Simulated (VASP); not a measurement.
# NiPS3: what each functional gives, and what it costs, part 2 of 5

How does the gap of NiPS3 depend on the functional? The start is a computed cell from the Materials Project.

VASP 6.6.1, plane waves and PAW; the level of theory is named at each step.

Still holding for the runs below: The k-mesh is coarse for a metal.

So far. Step 2 (Bands with LDA): There is no gap at this level.

### 3. Bands with PBEsol

This step: PBEsol, spin-polarised from a ferromagnetic start; plane waves and PAW (Ni, P, S) (VASP 6.6.1).

PBEsol restores the gradient expansion of exchange and is tuned for the cells of solids.

Contents of INCAR:

```
SYSTEM = NiPS3
PREC = Accurate
ENCUT = 400
EDIFF = 1E-06
NELM = 100
ISMEAR = 0
SIGMA = 0.02
LREAL = .FALSE.
ALGO = Normal
GGA = PS
NBANDS = 64
ISPIN = 2
MAGMOM = 1 1 0 0 0 0 0 0 0 0
LASPH = .TRUE.
LMAXMIX = 4
LORBIT = 11
LWAVE = .FALSE.
LCHARG = .FALSE.
KPAR = 2
NCORE = 4
```

Contents of POSCAR:

```
NiPS3
1.0
    2.9097750000     -5.0420210000      0.0000000000
    2.9097750000      5.0420210000      0.0000000000
   -1.9263320000      0.0000000000      6.6214300000
Ni P S
2 2 6
Direct
    0.3331320000      0.6668680000      0.0000000000
    0.6668680000      0.3331320000      0.0000000000
    0.0552140000      0.0552140000      0.1648810000
    0.9447860000      0.9447860000      0.8351190000
    0.0762910000      0.4220480000      0.2292310000
    0.5779520000      0.9237090000      0.7707690000
    0.2695210000      0.2695210000      0.7706540000
    0.7304790000      0.7304790000      0.2293460000
    0.4220480000      0.0762910000      0.2292310000
    0.9237090000      0.5779520000      0.7707690000
```

Contents of KPOINTS:

```
Automatic mesh
0
Gamma
3 3 2
0 0 0
```

Contents of KPOINTS_OPT:

```
Line mode
12
Line-mode
Reciprocal
  0.00000000   0.00000000   0.00000000 GAMMA
 -0.33326251  -0.33326251   0.05512153 Y

 -0.33326251  -0.33326251   0.05512153 Y
 -0.37602631  -0.37602631   0.41792682 F

 -0.37602631  -0.37602631   0.41792682 F
 -0.29049872  -0.29049872   0.69231623 H

 -0.29049872  -0.29049872   0.69231623 H
  0.00000000   0.00000000   0.50000000 Z

  0.00000000   0.00000000   0.50000000 Z
 -0.50000000   0.50000000   0.50000000 I

 -0.50000000   0.50000000   0.50000000 I
 -0.62397369   0.37602631   0.58207318 F1

 -0.70950128   0.29049872   0.30768377 H1
 -0.66673749   0.33326251  -0.05512153 Y1

 -0.66673749   0.33326251  -0.05512153 Y1
 -0.50000000   0.50000000   0.00000000 X

 -0.50000000   0.50000000   0.00000000 X
  0.00000000   0.00000000   0.00000000 GAMMA

  0.00000000   0.00000000   0.00000000 GAMMA
 -0.50000000   0.00000000   0.00000000 N

 -0.50000000   0.00000000   0.50000000 M
  0.00000000   0.00000000   0.00000000 GAMMA
```

PAW data sets: Ni, P and S (PBE family, release 64).

Command:

```sh
> mpirun -np 8 vasp_std
```

Output:

```text
[banner, memory and clock lines left out]
running    8 mpi-ranks, on    1 nodes
 distrk:  each k-point on    4 cores,    2 groups
 distr:  one band on    4 cores,    1 groups

 POSCAR found type information on POSCAR NiP S
 POSCAR found :  3 types and      10 ions
 [... a notice as in an earlier step ...]

 LDA part: xc-table for (Slater+PW92), standard interpolation
 POSCAR, INCAR and KPOINTS ok, starting setup
 FFT: planning ... GRIDC
 FFT: planning ... GRID_SOFT
 FFT: planning ... GRID
 WAVECAR not read
 entering main loop
       N       E                     dE             d eps       ncg     rms          rms(c)
DAV:   1     0.418852723919E+03    0.41885E+03   -0.21827E+04  2048   0.798E+02
DAV:   2    -0.269455176673E+01   -0.42155E+03   -0.38052E+03  2160   0.215E+02
DAV:   3    -0.540727795079E+02   -0.51378E+02   -0.48957E+02  2504   0.828E+01
DAV:   4    -0.558326132816E+02   -0.17598E+01   -0.17440E+01  2512   0.165E+01
DAV:   5    -0.558831108464E+02   -0.50498E-01   -0.50453E-01  2704   0.281E+00    0.302E+01
DAV:   6    -0.642398302498E+02   -0.83567E+01   -0.42279E+01  2808   0.731E+01    0.401E+01
DAV:   7    -0.525652011230E+02    0.11675E+02   -0.16792E+01  2680   0.652E+01    0.126E+01
DAV:   8    -0.530553710686E+02   -0.49017E+00   -0.42619E+00  3040   0.246E+01    0.957E+00
DAV:   9    -0.524971942309E+02    0.55818E+00   -0.12004E+00  2928   0.128E+01    0.266E+00
DAV:  10    -0.525354049685E+02   -0.38211E-01   -0.12195E-01  2952   0.162E+00    0.289E+00
DAV:  11    -0.525023890996E+02    0.33016E-01   -0.11684E-02  2864   0.984E-01    0.195E+00
DAV:  12    -0.524742543259E+02    0.28135E-01   -0.12188E-02  2864   0.988E-01    0.206E+00
DAV:  13    -0.524547604570E+02    0.19494E-01   -0.20753E-02  2992   0.120E+00    0.109E+00
DAV:  14    -0.524518321789E+02    0.29283E-02   -0.11384E-02  3072   0.998E-01    0.133E+00
DAV:  15    -0.524297405916E+02    0.22092E-01   -0.17624E-02  2872   0.162E+00    0.102E+00
DAV:  16    -0.524384927672E+02   -0.87522E-02   -0.66850E-03  2240   0.348E-01    0.103E+00
DAV:  17    -0.524383787851E+02    0.11398E-03   -0.94934E-05  2504   0.485E-02    0.103E+00
DAV:  18    -0.524394266589E+02   -0.10479E-02   -0.14828E-04  2824   0.752E-02    0.103E+00
DAV:  19    -0.524464243235E+02   -0.69977E-02   -0.31365E-03  2912   0.367E-01    0.140E+00
DAV:  20    -0.524570282455E+02   -0.10604E-01   -0.21830E-02  2976   0.799E-01    0.220E+00
DAV:  21    -0.524549693157E+02    0.20589E-02   -0.18875E-02  3120   0.739E-01    0.272E+00
DAV:  22    -0.524459729870E+02    0.89963E-02   -0.17753E-02  3160   0.674E-01    0.308E+00
DAV:  23    -0.524490262683E+02   -0.30533E-02   -0.26310E-03  2896   0.400E-01    0.293E+00
DAV:  24    -0.524527493077E+02   -0.37230E-02   -0.23052E-03  2880   0.323E-01    0.241E+00
DAV:  25    -0.524536177634E+02   -0.86846E-03   -0.14936E-03  2736   0.171E-01    0.209E+00
DAV:  26    -0.524543291959E+02   -0.71143E-03   -0.13353E-03  2752   0.207E-01    0.168E+00
DAV:  27    -0.524530986225E+02    0.12306E-02   -0.54500E-04  3064   0.156E-01    0.152E+00
DAV:  28    -0.524528911445E+02    0.20748E-03   -0.70003E-05  2592   0.339E-02    0.151E+00
DAV:  29    -0.524529162673E+02   -0.25123E-04   -0.10644E-06  1816   0.646E-03    0.151E+00
DAV:  30    -0.524512444009E+02    0.16719E-02   -0.16966E-04  2576   0.155E-01    0.141E+00
[...]
DAV:  35    -0.524530697485E+02   -0.31388E-04   -0.12615E-03  2656   0.316E-01    0.489E-01
DAV:  36    -0.524534885312E+02   -0.41878E-03   -0.42549E-04  2952   0.117E-01    0.472E-01
DAV:  37    -0.524530999907E+02    0.38854E-03   -0.80312E-05  2656   0.707E-02    0.391E-01
DAV:  38    -0.524529314500E+02    0.16854E-03   -0.12381E-04  3096   0.859E-02    0.248E-01
DAV:  39    -0.524528814582E+02    0.49992E-04   -0.13927E-04  3032   0.824E-02    0.131E-01
DAV:  40    -0.524529116168E+02   -0.30159E-04   -0.36350E-05  2928   0.376E-02    0.858E-02
DAV:  41    -0.524529288133E+02   -0.17197E-04   -0.75289E-05  2672   0.587E-02    0.593E-02
DAV:  42    -0.524529298486E+02   -0.10353E-05   -0.26399E-05  2520   0.327E-02    0.312E-02
DAV:  43    -0.524529250607E+02    0.47879E-05   -0.10239E-05  2408   0.249E-02    0.215E-02
DAV:  44    -0.524529328501E+02   -0.77895E-05   -0.44194E-06  2480   0.169E-02    0.482E-02
DAV:  45    -0.524529247751E+02    0.80750E-05   -0.33796E-06  2016   0.209E-02    0.226E-02
DAV:  46    -0.524529252901E+02   -0.51499E-06   -0.93736E-07  1224   0.668E-03
   1 F= -.52452925E+02 E0= -.52451422E+02  d E =-.300754E-02  mag=     1.0307
 Start KPOINTS_OPT (optional k-point list driver)
k-point batch [1-8\132]
       N       E                     dE             ncg
DAV:   1     0.338097477110E+04   -0.13818E+03     2048
DAV:   2     0.691098025389E+02   -0.33119E+04     2160
DAV:   3    -0.328016998154E+03   -0.39713E+03     2512
DAV:   4    -0.341225570521E+03   -0.13209E+02     2496
DAV:   5    -0.341536021260E+03   -0.31045E+00     2680
DAV:   6    -0.341547502069E+03   -0.11481E-01     2512
DAV:   7    -0.341548183987E+03   -0.68192E-03     3080
DAV:   8    -0.341548192772E+03   -0.87855E-05     2384
DAV:   9    -0.341548193327E+03   -0.55429E-06     1832
[...]
k-point batch [129-132\132]
       N       E                     dE             ncg
DAV:   1     0.461296172156E+04    0.11464E+04     1024
DAV:   2     0.297337802496E+04   -0.16396E+04     1080
DAV:   3     0.277544998843E+04   -0.19793E+03     1232
DAV:   4     0.276898674427E+04   -0.64632E+01     1256
DAV:   5     0.276883155840E+04   -0.15519E+00     1344
DAV:   6     0.276882574622E+04   -0.58122E-02     1280
DAV:   7     0.276882543116E+04   -0.31507E-03     1520
DAV:   8     0.276882542757E+04   -0.35868E-05     1200
DAV:   9     0.276882542732E+04   -0.24877E-06      904
```

Wall time 1.7 min (8 MPI ranks of Intel Xeon 6975P-C (Granite Rapids), shared host); peak memory 2 GiB; 14 min of CPU time.

From OUTCAR (step 3):

```text
The static configuration has the point symmetry C_2h.

 Found      8 irreducible k-points:

   NELECT =      66.0000    total number of electrons

 E-fermi :   4.8879

 spin component 1
 k-point     1 :       0.0000    0.0000    0.0000
  band No.  band energies     occupation
    ...
     29       3.4960      1.00000
     30       3.7375      1.00000
     31       3.7553      1.00000
     32       4.4561      1.00000
     33       4.5885      1.00000
     34       5.0898      0.00000
     35       5.1422      0.00000
     36       6.8418      0.00000
     37       7.2907      0.00000
     38       7.8900      0.00000
    ...

 k-point     2 :       0.3333    0.0000   -0.0000
  band No.  band energies     occupation
    ...
     30       3.6708      1.00000
     31       3.7261      1.00000
     32       4.4149      1.00000
     33       4.4815      1.00000
     34       4.8834      0.62451
     35       5.0033      0.00000
     36       7.3342      0.00000
     37       7.3783      0.00000
     38       7.9169      0.00000
     39       8.1346      0.00000
    ...

 k-point     3 :       0.3333    0.3333   -0.0000
  band No.  band energies     occupation
    ...
     30       3.6276      1.00000
     31       3.8097      1.00000
     32       4.4335      1.00000
     33       4.6919      1.00000
     34       4.8263      0.99999
     35       5.3468      0.00000
     36       6.4240      0.00000
     37       7.0410      0.00000
     38       7.6218      0.00000
     39       7.7853      0.00000
    ...

 k-point     4 :      -0.3333    0.3333    0.0000
  band No.  band energies     occupation
    ...
     29       3.5745      1.00000
     30       3.6849      1.00000
     31       3.6874      1.00000
     32       4.3636      1.00000
     33       4.5173      1.00000
     34       5.0370      0.00000
     35       5.1306      0.00000
     36       7.2710      0.00000
     37       7.3981      0.00000
     38       7.8476      0.00000
    ...

  Total       -5.8727799     -5.6942628     -4.5934139      0.0000000      0.0000000     -0.0428570
  in kB      -48.4293297    -46.9572055    -37.8791579      0.0000000      0.0000000     -0.3534161
  external PRESSURE =     -44.4218977 kB  Pullay stress =       0.0000000 kB

 POSITION                                       TOTAL-FORCE (eV/Angst)
 -----------------------------------------------------------------------------------
      2.90977      1.68270      0.00000        -0.000000     -0.025924     -0.000000
      2.90977     -1.68270      0.00000        -0.000000      0.025924     -0.000000
      0.00371      0.00000      1.09175        -0.013298      0.000000      0.366343
      3.88951      0.00000      5.52968         0.013298      0.000000     -0.366343
      1.00848      1.74331      1.51784        -0.006386     -0.022102     -0.546569
      2.88474      1.74331      5.10359         0.006386     -0.022102      0.546569
      0.08396      0.00000      5.10283        -0.044445      0.000000      0.521920
      3.80926      0.00000      1.51860         0.044445      0.000000     -0.521920
      1.00848     -1.74331      1.51784        -0.006386      0.022102     -0.546569
      2.88474     -1.74331      5.10359         0.006386      0.022102      0.546569
 -----------------------------------------------------------------------------------
    total drift:                                0.000000     -0.000000     -0.000000

  FREE ENERGIE OF THE ION-ELECTRON SYSTEM (eV)
  ---------------------------------------------------
  free  energy   TOTEN  =       -52.4529252901 eV

  energy  without entropy=      -52.4499177497  energy(sigma->0) =      -52.45142152

 total charge
# of ion       s       p       d       tot
------------------------------------------
    1        0.359   0.402   8.330   9.091
    2        0.359   0.402   8.330   9.091
    3        0.993   1.428   0.000   2.421
    4        0.993   1.428   0.000   2.421
    5        1.363   2.280   0.000   3.643
    6        1.363   2.280   0.000   3.643
    7        1.362   2.282   0.000   3.644
    8        1.362   2.282   0.000   3.644
    9        1.363   2.280   0.000   3.643
   10        1.363   2.280   0.000   3.643
--------------------------------------------------
tot         10.882  17.342  16.660  44.884

 magnetization (x)
# of ion       s       p       d       tot
------------------------------------------
    1        0.000   0.001   0.383   0.383
    2        0.000   0.001   0.383   0.383
    3       -0.001  -0.003   0.000  -0.004
    4       -0.001  -0.003   0.000  -0.004
    5        0.003   0.025   0.000   0.027
    6        0.003   0.025   0.000   0.027
    7        0.002   0.019   0.000   0.021
    8        0.002   0.019   0.000   0.021
    9        0.003   0.025   0.000   0.027
   10        0.003   0.025   0.000   0.027
--------------------------------------------------
tot          0.013   0.132   0.765   0.910

[... 8 parts as in an earlier step ...]

[... 9 further parts left out ...]
```

The magnetic state follows from one typed start and may not be the lowest. Experiment finds antiferromagnetic order in this phase (below 156 K, arxiv:2004.05403), so this ferromagnetic run describes another state. The PAW data sets were made with PBE, which is usual practice but a small mismatch for other functionals. At this level the cell is under a tension of 4.4 GPa, so at these settings it is away from equilibrium.

This step gave:

```yaml
scf_cycles: 46
free_energy_toten: -52.4529 eV
energy_at_zero_smearing: -52.4514 eV
fermi_energy: 4.888 eV
pressure: -4.442 GPa
moment_of_the_cell_from_the_last_line_of_the_log: 1.031 μB
```

Spin up. The electronic bands at the labelled points (eV, zero at the Fermi level; # counts the bands kept):

| point | #23 | #24 | #25 | #26 | #27 | #28 | #29 | #30 |
| --- | --- | --- | --- | --- | --- | --- | --- | --- |
| Γ | -1.15 | -1.13 | -0.43 | -0.30 | 0.20 | 0.25 | 1.95 | 2.40 |
| 0.45 of the way | -1.21 | -1.13 | -0.60 | -0.20 | -0.18 | 0.14 | 2.32 | 2.53 |
| Y | -1.25 | -1.08 | -0.52 | -0.23 | -0.06 | 0.45 | 1.53 | 2.14 |
| 0.45 of the way | -1.24 | -1.08 | -0.67 | -0.32 | -0.05 | 0.45 | 1.58 | 2.13 |
| F | -1.28 | -1.10 | -0.66 | -0.27 | -0.11 | 0.42 | 1.72 | 2.15 |
| 0.45 of the way | -1.29 | -1.10 | -0.62 | -0.14 | -0.05 | 0.50 | 1.64 | 2.09 |
| H | -1.28 | -1.10 | -0.60 | -0.04 | 0.13 | 0.43 | 1.71 | 2.16 |
| 0.45 of the way | -1.13 | -1.05 | -0.69 | -0.14 | 0.04 | 0.27 | 2.25 | 2.58 |
| Z | -1.16 | -1.15 | -0.40 | -0.33 | 0.25 | 0.25 | 2.11 | 2.46 |
| 0.45 of the way | -1.18 | -1.01 | -0.41 | -0.28 | -0.19 | 0.17 | 2.37 | 2.69 |
| I | -1.18 | -1.11 | -0.66 | -0.45 | 0.11 | 0.19 | 2.13 | 2.41 |
| 0.45 of the way | -1.22 | -1.11 | -0.65 | -0.40 | 0.05 | 0.25 | 2.02 | 2.33 |
| F1 | -1.28 | -1.10 | -0.66 | -0.27 | -0.11 | 0.42 | 1.72 | 2.15 |
| jump to H1 | -1.28 | -1.10 | -0.60 | -0.04 | 0.13 | 0.43 | 1.71 | 2.16 |
| 0.45 of the way | -1.30 | -1.09 | -0.40 | -0.13 | -0.01 | 0.45 | 1.60 | 2.17 |
| Y1 | -1.25 | -1.08 | -0.52 | -0.23 | -0.06 | 0.45 | 1.53 | 2.14 |
| 0.45 of the way | -1.22 | -1.13 | -0.45 | -0.44 | 0.21 | 0.39 | 1.78 | 2.22 |
| X | -1.20 | -1.18 | -0.64 | -0.34 | 0.28 | 0.35 | 2.13 | 2.30 |
| 0.55 of the way | -1.20 | -1.15 | -0.40 | -0.38 | 0.03 | 0.18 | 2.36 | 2.68 |
| Γ | -1.15 | -1.13 | -0.43 | -0.30 | 0.20 | 0.25 | 1.95 | 2.40 |
| 0.55 of the way | -1.19 | -1.17 | -0.43 | -0.37 | -0.09 | 0.12 | 2.43 | 2.61 |
| N | -1.19 | -1.18 | -0.58 | -0.42 | 0.09 | 0.25 | 2.13 | 2.41 |
| jump to M | -1.19 | -1.15 | -0.65 | -0.44 | 0.24 | 0.34 | 2.12 | 2.29 |
| 0.55 of the way | -1.18 | -1.15 | -0.42 | -0.26 | -0.20 | 0.19 | 2.35 | 2.67 |
| Γ | -1.15 | -1.13 | -0.43 | -0.30 | 0.20 | 0.25 | 1.95 | 2.40 |

Of the projections kept (Ni, P, S), the largest for each band there; the rest of the weight can lie on other orbitals:

| point | #23 | #24 | #25 | #26 | #27 | #28 | #29 | #30 |
| --- | --- | --- | --- | --- | --- | --- | --- | --- |
| Γ | Ni 0.65 | Ni 0.64 | Ni 0.76 | Ni 0.75 | Ni 0.55 | Ni 0.55 | S 0.59 | S 0.68 |
| Y | Ni 0.92 | Ni 0.70 | Ni 0.71 | Ni 0.69 | Ni 0.63 | S 0.51 | S 0.62 | S 0.40 |
| F | Ni 0.94 | Ni 0.75 | Ni 0.73 | Ni 0.69 | Ni 0.67 | Ni 0.50 | S 0.63 | S 0.45 |
| H | Ni 0.92 | Ni 0.73 | Ni 0.72 | Ni 0.62 | Ni 0.61 | Ni 0.50 | S 0.63 | S 0.45 |
| Z | Ni 0.66 | Ni 0.67 | Ni 0.77 | Ni 0.74 | Ni 0.55 | Ni 0.54 | S 0.60 | S 0.67 |
| I | Ni 0.83 | Ni 0.85 | Ni 0.77 | Ni 0.67 | Ni 0.61 | Ni 0.57 | S 0.66 | S 0.53 |

Spin down. Electronic bands along the path, in eV, zero at the Fermi level; # counts the bands kept:

| point | #22 | #23 | #24 | #25 | #26 | #27 | #28 | #29 |
| --- | --- | --- | --- | --- | --- | --- | --- | --- |
| Γ | -1.15 | -0.98 | -0.96 | 0.02 | 0.11 | 0.54 | 0.55 | 1.98 |
| 0.45 of the way | -1.09 | -0.99 | -0.93 | -0.20 | 0.19 | 0.19 | 0.49 | 2.36 |
| Y | -1.07 | -1.01 | -0.89 | -0.16 | 0.17 | 0.32 | 0.76 | 1.56 |
| 0.45 of the way | -1.05 | -0.99 | -0.89 | -0.28 | 0.09 | 0.33 | 0.75 | 1.61 |
| F | -1.04 | -1.03 | -0.89 | -0.28 | 0.12 | 0.29 | 0.73 | 1.76 |
| 0.45 of the way | -1.06 | -1.04 | -0.90 | -0.24 | 0.24 | 0.33 | 0.81 | 1.68 |
| H | -1.09 | -1.01 | -0.90 | -0.21 | 0.30 | 0.48 | 0.75 | 1.75 |
| 0.45 of the way | -1.10 | -0.92 | -0.84 | -0.29 | 0.22 | 0.40 | 0.63 | 2.29 |
| Z | -1.04 | -0.99 | -0.97 | 0.01 | 0.13 | 0.55 | 0.58 | 2.13 |
| 0.45 of the way | -1.09 | -0.97 | -0.80 | -0.07 | 0.12 | 0.20 | 0.54 | 2.41 |
| I | -1.07 | -0.97 | -0.88 | -0.25 | -0.07 | 0.49 | 0.52 | 2.16 |
| 0.45 of the way | -1.05 | -1.00 | -0.89 | -0.26 | -0.02 | 0.43 | 0.57 | 2.07 |
| F1 | -1.04 | -1.03 | -0.89 | -0.28 | 0.12 | 0.29 | 0.73 | 1.76 |
| jump to H1 | -1.09 | -1.01 | -0.90 | -0.21 | 0.30 | 0.48 | 0.75 | 1.75 |
| 0.45 of the way | -1.06 | -1.06 | -0.89 | -0.04 | 0.23 | 0.37 | 0.76 | 1.64 |
| Y1 | -1.07 | -1.01 | -0.89 | -0.16 | 0.17 | 0.32 | 0.76 | 1.56 |
| 0.45 of the way | -1.07 | -0.99 | -0.92 | -0.08 | -0.06 | 0.58 | 0.70 | 1.82 |
| X | -1.09 | -0.97 | -0.96 | -0.24 | 0.01 | 0.66 | 0.67 | 2.18 |
| 0.55 of the way | -1.10 | -0.98 | -0.94 | -0.04 | 0.00 | 0.41 | 0.55 | 2.39 |
| Γ | -1.15 | -0.98 | -0.96 | 0.02 | 0.11 | 0.54 | 0.55 | 1.98 |
| 0.55 of the way | -1.09 | -0.97 | -0.95 | -0.08 | -0.01 | 0.32 | 0.47 | 2.47 |
| N | -1.06 | -0.96 | -0.95 | -0.22 | -0.02 | 0.44 | 0.60 | 2.17 |
| jump to M | -1.06 | -0.98 | -0.92 | -0.22 | -0.09 | 0.59 | 0.68 | 2.17 |
| 0.55 of the way | -1.08 | -0.96 | -0.94 | -0.06 | 0.11 | 0.23 | 0.53 | 2.39 |
| Γ | -1.15 | -0.98 | -0.96 | 0.02 | 0.11 | 0.54 | 0.55 | 1.98 |

Of the projections kept (Ni, P, S), the largest for each band there; the rest of the weight can lie on other orbitals:

| point | #22 | #23 | #24 | #25 | #26 | #27 | #28 | #29 |
| --- | --- | --- | --- | --- | --- | --- | --- | --- |
| Γ | Ni 0.98 | Ni 0.75 | Ni 0.74 | Ni 0.82 | Ni 0.81 | Ni 0.62 | Ni 0.61 | S 0.59 |
| Y | Ni 0.96 | Ni 0.94 | Ni 0.78 | Ni 0.77 | Ni 0.74 | Ni 0.70 | Ni 0.56 | S 0.62 |
| F | Ni 0.93 | Ni 0.94 | Ni 0.81 | Ni 0.79 | Ni 0.75 | Ni 0.73 | Ni 0.57 | S 0.63 |
| H | Ni 0.97 | Ni 0.93 | Ni 0.80 | Ni 0.77 | Ni 0.69 | Ni 0.67 | Ni 0.58 | S 0.62 |
| Z | Ni 0.81 | Ni 0.76 | Ni 0.76 | Ni 0.83 | Ni 0.80 | Ni 0.61 | Ni 0.61 | S 0.60 |
| I | Ni 0.94 | Ni 0.85 | Ni 0.88 | Ni 0.81 | Ni 0.74 | Ni 0.69 | Ni 0.63 | S 0.66 |

Spin moment in the PAW sphere by atom:

| atom | spin moment in the PAW sphere (μB) |
| --- | --- |
| Ni1 | 0.383 |
| Ni2 | 0.383 |
| P3 | -0.004 |
| P4 | -0.004 |
| S5 | 0.027 |
| S6 | 0.027 |
| S7 | 0.021 |
| S8 | 0.021 |
| S9 | 0.027 |
| S10 | 0.027 |

Force by atom:

| atom | x (eV/Å) | y (eV/Å) | z (eV/Å) | size |
| --- | --- | --- | --- | --- |
| Ni1 | 0.000 | -0.026 | 0.000 | 0.026 |
| Ni2 | 0.000 | 0.026 | 0.000 | 0.026 |
| P3 | -0.013 | 0.000 | 0.366 | 0.367 |
| P4 | 0.013 | 0.000 | -0.366 | 0.367 |
| S5 | -0.006 | -0.022 | -0.547 | 0.547 |
| S6 | 0.006 | -0.022 | 0.547 | 0.547 |
| S7 | -0.044 | 0.000 | 0.522 | 0.524 |
| S8 | 0.044 | 0.000 | -0.522 | 0.524 |
| S9 | -0.006 | 0.022 | -0.547 | 0.547 |
| S10 | 0.006 | 0.022 | 0.547 | 0.547 |

There is no gap at this level.

(Continued in part 3 of 5.)

[Lines on the potential files, build, host, timing and source positions are cut from VASP's logs without a mark.]

[Logs are printed without paths, hosts, clocks, repeated set-up lines and the standing remarks that a program may print on its own settings, such as how far it seeks lower states.]

[Hosts, paths, dates, database ids (printed as entryN), source tags and the programs' standing remarks are cut or masked in the printed files.]

[A measured line is paired with the nearest computed mode of its activity, which favours agreement.]

[In band tables of VASP the shares of atoms and orbitals are scaled to a sum of 1 inside the atoms' spheres.]
